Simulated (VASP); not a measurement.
# TeAs (I4mm) in VASP: a series of runs

The runs below take TeAs through single point, with PBEsol.

Everything below comes from runs of VASP 6.6.1. Logs are shortened: lines on timing, memory, paths and dates and some standing lists are left out, and cuts for length are marked.

## Step 1: The cell of the first run

The structure is tetragonal, space group I4mm (No. 107). The conventional cell has a = 4.197 Å, b = 4.197 Å, c = 5.935 Å, α = 90.00°, β = 90.00°, γ = 90.00°. Within 3.1 Å of Te (site symmetry 4mm) lie 5 As at 2.37 to 3.03 Å. Within 3.1 Å of As (site symmetry 4mm) lie 5 Te at 2.37 to 3.03 Å.

## Step 2: Single point, PBEsol (atom 2 (As) moved by (-0.600, +0.000) A along y and z)

INCAR

```
PREC     = Accurate       # precision mode
ENCUT    = 500            # plane-wave cutoff, eV
EDIFF    = 1E-6           # SCF threshold, eV
ISMEAR   = 0              # smearing method
SIGMA    = 0.15           # smearing width, eV
LREAL    = False          # projectors in reciprocal space
LASPH    = True           # aspherical terms in the spheres
NELM     = 120            # most SCF steps
ALGO     = Normal         # electronic algorithm
ISIF     = 2              # what is computed and relaxed
LWAVE    = False          # write WAVECAR
LCHARG   = False          # write CHGCAR
GGA      = PS             # functional
NBANDS   = 12             # bands
GGA_COMPAT= False
```

KPOINTS

```
Automatic mesh
0
Gamma
  14 14 14
```

POSCAR

```
TeAs
1.0
    0.0000000000      2.9676670000      2.9676670000
    2.9676670000      0.0000000000      2.9676670000
    2.9676670000      2.9676670000      0.0000000000
Te As
1 1
Direct
    0.5000000000      0.5000000000      0.5000000000
   -0.1010895090      0.1010895090     -0.1010895090
```

Potentials or basis: VASP PAW PBE potentials, release 64 (Te, As).

On the command line:

```bash
$ cat potpaw_PBE.64/Te/POTCAR potpaw_PBE.64/As/POTCAR > POTCAR
$ mpirun -np 1 vasp_std > vasp.out
```

OUTCAR:

```text
PREC = Accurate
   ENCUT = 500
   EDIFF = 1E-6
   ISMEAR = 0
   LREAL = False
   LASPH = True
   NELM = 120
   ISIF = 2
   GGA = PS

 ion  position               nearest neighbor table
   1  0.500  0.500  0.500-   2 2.37   2 3.03   2 3.03   2 3.03   2 3.03
   2  0.899  0.101  0.899-   1 2.37   1 3.03   1 3.03   1 3.03   1 3.03

  LATTYP: Found a face centered cubic cell.
 ALAT       =     5.9353340000

  Lattice vectors:

 A1 = (   0.0000000000,   2.9676670000,   2.9676670000)
 A2 = (   2.9676670000,   0.0000000000,   2.9676670000)
 A3 = (   2.9676670000,   2.9676670000,   0.0000000000)

Analysis of symmetry for initial positions (statically):
=====================================================================
 Subroutine PRICEL returns:
 Original cell was already a primitive cell.

 Routine SETGRP: Setting up the symmetry group for a
 face centered cubic supercell.

 Subroutine GETGRP returns: Found  8 space group operations
 (whereof  8 operations were pure point group operations)
 out of a pool of 48 trial point group operations.

The static configuration has the point symmetry C_4v.

Analysis of symmetry for dynamics (positions and initial velocities):
=====================================================================
 Subroutine PRICEL returns:
 Original cell was already a primitive cell.

 Routine SETGRP: Setting up the symmetry group for a
 face centered cubic supercell.

 Subroutine GETGRP returns: Found  8 space group operations
 (whereof  8 operations were pure point group operations)
 out of a pool of 48 trial point group operations.

The dynamic configuration has the point symmetry C_4v.

 Subroutine INISYM returns: Found  8 space group operations
 (whereof  8 operations are pure point group operations),
 and found     1 'primitive' translations

----------------------------------------------------------------------------------------

                                     Primitive cell

  volume of cell :      52.2728

  direct lattice vectors                    reciprocal lattice vectors
     0.000000000  2.967667000  2.967667000    -0.168482515  0.168482515  0.168482515
     2.967667000  0.000000000  2.967667000     0.168482515 -0.168482515  0.168482515
     2.967667000  2.967667000  0.000000000     0.168482515  0.168482515 -0.168482515

  length of vectors
     4.196914920  4.196914920  4.196914920     0.291820276  0.291820276  0.291820276
[... 82 lines left out ...]
   LREAL  =      F    real-space projection
   EDIFFG = 0.1E-04   stopping-criterion for IOM
   NSW    =      0    number of steps for IOM
   IBRION =     -1    ionic relax: 0-MD 1-quasi-New 2-CG
   NFREE  =      0    steps in history (QN), initial steepest desc. (CG)
   ISIF   =      2    stress and relaxation
   ISYM   =      2    0-nonsym 1-usesym 2-fastsym
   POTIM  = 0.5000    time-step for ionic-motion
   TEBEG  =    0.0;   TEEND  =   0.0 temperature during run
   PSTRESS=    0.0 pullay stress
   NELECT =      11.0000    total number of electrons
   NUPDOWN=      -1.0000    fix difference up-down
   EMIN   =  10.00;   EMAX   =-10.00  energy-range for DOS
   EFERMI =   0.00;   METHOD = LEGACY
   ISMEAR =     0;   SIGMA  =   0.15  broadening in eV -4-tet -1-fermi 0-gaus
   EFERMI_NEDOS =   21; number of points for ismear=-14 and -15
   IALGO  =     38    algorithm
   IMIX   =      4    mixing-type and parameters
     AMIX     =   0.40;   BMIX     =  1.00
     AMIX_MAG =   1.60;   BMIX_MAG =  1.00
  volume/ion in A,a.u.               =      26.14       176.38
  Fermi-wavevector in a.u.,A,eV,Ry     =   0.973749  1.840120 12.900881  0.948188
  Thomas-Fermi vector in A             =   2.104154
   LORBIT       =      0    0 simple, 1 ext, 2 COOP (PROOUT), +10 PAW based schemes
   GGA     = PS    functional components
   LHFCALC =     F    Hartree Fock is set to
   AEXX    =    0.0000 exact exchange contribution
   IVDW    =     0    specifies the selected vdW correction
   LEPSILON=     F    determine dielectric tensor
   LRPA    =     F    only Hartree local field effects (RPA)
 non-spin polarized calculation
 Gauss-broadening in eV      SIGMA  =   0.15
  energy-cutoff  :      500.00
  volume of cell :       52.27
 maximum number of plane-waves:      1363
   NGX = 15   NGY = 15   NGZ = 15

 number of electron      10.9999999 magnetization

 Free energy of the ion-electron system (eV)
  ---------------------------------------------------
  ext. energy  EPLUGINS =         0.00000000
  ---------------------------------------------------
  free energy    TOTEN  =        -7.80101113 eV

  energy without entropy =       -7.78149510  energy(sigma->0) =       -7.79125311

 E-fermi :   6.5784     XC(G=0):  -9.8363

 val. band max:        6.5607770631   @ k =   0.0714   0.2143   0.1429
 cond. band min:       6.5802826977   @ k =   0.5000   0.4286   0.0714
 fundamental gap:      0.0195056346
 Fermi energy:         6.5783704903

 k-point     1 :       0.0000    0.0000    0.0000
  band No.  band energies     occupation
      1      -8.4796      2.00000
      2      -0.3931      2.00000
      3       2.5184      2.00000
      4       4.2740      2.00000
      5       4.2740      2.00000
      6       6.7990      0.03756
      7       6.7990      0.03756
      8       9.7625      0.00000
      9      11.5070      0.00000
     10      12.6019      0.00000
     11      12.6019      0.00000
     12      13.3904      0.00000
[... 331 lines left out ...]
 k-point    24 :       0.0714    0.0000   -0.4286
  band No.  band energies     occupation
      1      -6.9360      2.00000
      2      -4.0076      2.00000
      3       2.1829      2.00000
      4       3.9216      2.00000
      5       4.5179      2.00000
      6       5.9049      2.00000
      7       6.3100      1.98859
      8       8.2530      0.00000
      9      12.8107      0.00000
     10      14.3665      0.00000
     11      15.5482      0.00000
     12      16.0033      0.00000

 [... further k-points ...]
[... 5 lines left out ...]
  --------------------------------------------------------------------------------------
  -------------------------------------------------------------------------------------
  Total        1.0495836      4.9682076      1.0495836     -0.0000000      0.0000000      0.0000000
  in kB       32.1700786    152.2771766     32.1700786     -0.0000000      0.0000000      0.0000000
  external PRESSURE =      72.2057780 kB  Pullay stress =       0.0000000 kB

 VOLUME and BASIS-vectors are now :
 -----------------------------------------------------------------------------
  energy-cutoff  :      500.00
  volume of cell :       52.27
      direct lattice vectors                 reciprocal lattice vectors
     0.000000000  2.967667000  2.967667000    -0.168482515  0.168482515  0.168482515
     2.967667000  0.000000000  2.967667000     0.168482515 -0.168482515  0.168482515
     2.967667000  2.967667000  0.000000000     0.168482515  0.168482515 -0.168482515

 POSITION                                       TOTAL-FORCE (eV/Angst)
 -----------------------------------------------------------------------------------
      2.96767      2.96767      2.96767         0.000000     -2.906563      0.000000
      2.96767      5.33533      2.96767         0.000000      2.906563      0.000000
 -----------------------------------------------------------------------------------
    total drift:                                0.000000      0.000296      0.000000

  FREE ENERGIE OF THE ION-ELECTRON SYSTEM (eV)
  ---------------------------------------------------
  free  energy   TOTEN  =        -7.8010111252 eV

  energy  without entropy=       -7.7814951013  energy(sigma->0) =       -7.79125311
```

Run time: 1.9 min. Hardware: 1 thread of Intel Xeon 8259CL, shared host; peak memory 0.3 GiB.

Results:

```
Free energy            : -7.8010 eV
Pressure               : 7.2 GPa
Largest force          : 2.907 eV/Å
Band gap on the k mesh : zero (an odd number of electrons rules out a gap without spin polarisation)
```

Forces in eV/Å, atoms in the order of the input:
```
Te   0.000 -2.907  0.000
As   0.000  2.907  0.000
```

Caveat: the cell differs from its parent crystal (atom 2 (As) moved by (-0.600, +0.000) A along y and z); the cell stands under pressure; the PAW data sets were made with another functional, which shifts forces and pressure a little; spin-orbit coupling is left out, which moves the levels of the heavy elements.

## Step 3: Single point, PBEsol (atom 2 (As) moved by (-0.300, +0.000) A along y and z)

INCAR

```
SYSTEM = TeAs
PREC = Accurate
ENCUT = 500
EDIFF = 1E-6
ISMEAR = 0
SIGMA = 0.15
LREAL = .False.
LASPH = .True.
NELM = 120
ALGO = Normal
ISIF = 2
LWAVE = .False.
LCHARG = .False.
GGA = PS
NBANDS = 12
GGA_COMPAT = .False.
```

KPOINTS

```
regular mesh
0
Gamma
  14 14 14
  0 0 0
```

POSCAR: that of step 2 with these lines changed.

```diff
@@ -9,2 +9,2 @@
     0.5000000000      0.5000000000      0.5000000000
-   -0.1010895090      0.1010895090     -0.1010895090
+   -0.0505447545      0.0505447545     -0.0505447545
```

Potentials or basis: VASP PAW PBE potentials, release 64 (Te, As).

On the command line:

```bash
$ cat potpaw_PBE.64/Te/POTCAR potpaw_PBE.64/As/POTCAR > POTCAR
$ mpirun -np 1 vasp_std > vasp.out
```

It took 2.5 min on 1 thread of Intel Xeon 8259CL, shared host; peak memory 0.3 GiB.

It converged, with:

```yaml
Free_energy: -8.3479 eV
Pressure: -0.3 GPa
Largest_force: 0.964 eV/Å
Band_gap_on_the_k_mesh: zero (an odd number of electrons rules out a gap without spin polarisation)
```

Forces in eV/Å, atoms in the order of the input:
```
Te   0.000 -0.964  0.000
As   0.000  0.964  0.000
```

Stress tensor (GPa, compression positive):
```
-0.87  0.00  0.00
 0.00  0.79  0.00
 0.00  0.00 -0.87
```

Levels at points of the mesh, in eV from the Fermi level:
| k point | band 1 | band 2 | band 3 | band 4 | band 5 | band 6 | band 7 | band 8 | band 9 | band 10 |
| --- | --- | --- | --- | --- | --- | --- | --- | --- | --- | --- |
| (0.00, 0.00, 0.00) | -14.52 | -7.12 | -3.14 | -2.58 | -2.58 | 1.55 | 1.55 | 2.42 | 4.84 | 5.21 |
| (0.50, 0.00, 0.00) | -12.47 | -11.14 | -2.80 | -2.06 | -1.80 | -1.14 | -0.53 | -0.25 | 7.65 | 8.93 |
| (0.50, 0.50, 0.00) | -12.39 | -9.57 | -6.62 | -4.68 | -4.44 | 1.11 | 4.18 | 4.61 | 5.48 | 8.96 |
| (0.50, 0.00, 0.50) | -12.00 | -10.38 | -6.18 | -4.60 | -4.60 | 1.95 | 3.94 | 3.94 | 5.83 | 9.12 |

Caveat: the cell differs from its parent crystal (atom 2 (As) moved by (-0.300, +0.000) A along y and z); the PAW data sets were made with another functional, which shifts forces and pressure a little; spin-orbit coupling is left out, which moves the levels of the heavy elements.
